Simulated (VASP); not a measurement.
Wanted: the native input for a VASP 6.6.1 run.

```
Task                   : md scan
Functional             : r2SCAN
Potentials or basis    : VASP PAW PBE potentials, release 64 (S, Mg)
Cutoff                 : 260 eV
k mesh                 : 5 × 5 × 5
Occupations            : gaussian, width 0.03 eV
Spin                   : no spin polarisation
Mode name              : optical mode at Gamma along [111]
Step ang               : 0.04
Start ang              : -0.16
Mode mass amu          : 13.8245
Ladder                 : scan
Ladder role            : point
Ladder axis            : step (A)
Ladder value           : 0.04
Further INCAR settings : ALGO = Normal; EDIFF = 1e-07; ISYM = 0; IBRION = 0; POTIM = 1; NSW = 9
```

The structure of MgS (Niningerite) lies in POSCAR:

```
MgS
1.0
    0.0000000000      2.6016500000      2.6016500000
    2.6016500000      0.0000000000      2.6016500000
    2.6016500000      2.6016500000      0.0000000000
S Mg
1 1
Direct
    0.4923446226      0.4923446226      0.4923446226
    0.0100979798      0.0100979798      0.0100979798

    0.0099583062   0.0099583062   0.0099583062
   -0.0131357045  -0.0131357045  -0.0131357045
```

One way to write it, as run:

INCAR

```
SYSTEM = MgS
METAGGA  = R2SCAN         ! meta-GGA
LMIXTAU  = .TRUE.       
PREC     = Accurate       ! precision mode
ENCUT    = 260            ! plane-wave cutoff, eV
EDIFF    = 1E-7           ! SCF threshold, eV
ALGO     = Normal         ! electronic algorithm
LREAL    = .FALSE.        ! projectors in reciprocal space
LASPH    = .TRUE.         ! aspherical terms in the spheres
ISMEAR   = 0              ! smearing method
SIGMA    = 0.03           ! smearing width, eV
ISYM     = 0            
LWAVE    = .FALSE.        ! write WAVECAR
LCHARG   = .FALSE.        ! write CHGCAR
IBRION   = 0              ! ionic algorithm
SMASS    = -2           
POTIM    = 1              ! step
NSW      = 9              ! ionic steps
NELMIN   = 4            
KPAR     = 2
```

KPOINTS

```
Automatic mesh
0
Gamma
  5 5 5
  0 0 0
```

Potentials or basis: VASP PAW PBE potentials, release 64 (S, Mg).

Run with:

```console
$ cat potpaw_PBE.64/S/POTCAR potpaw_PBE.64/Mg/POTCAR > POTCAR
$ mpirun -np 2 vasp_std > vasp.out
```

It took 42 s on 2 MPI ranks on Intel(R) Xeon(R) 6975P-C (Granite Rapids), with other jobs on the host, peak memory 0.13 GiB a rank.
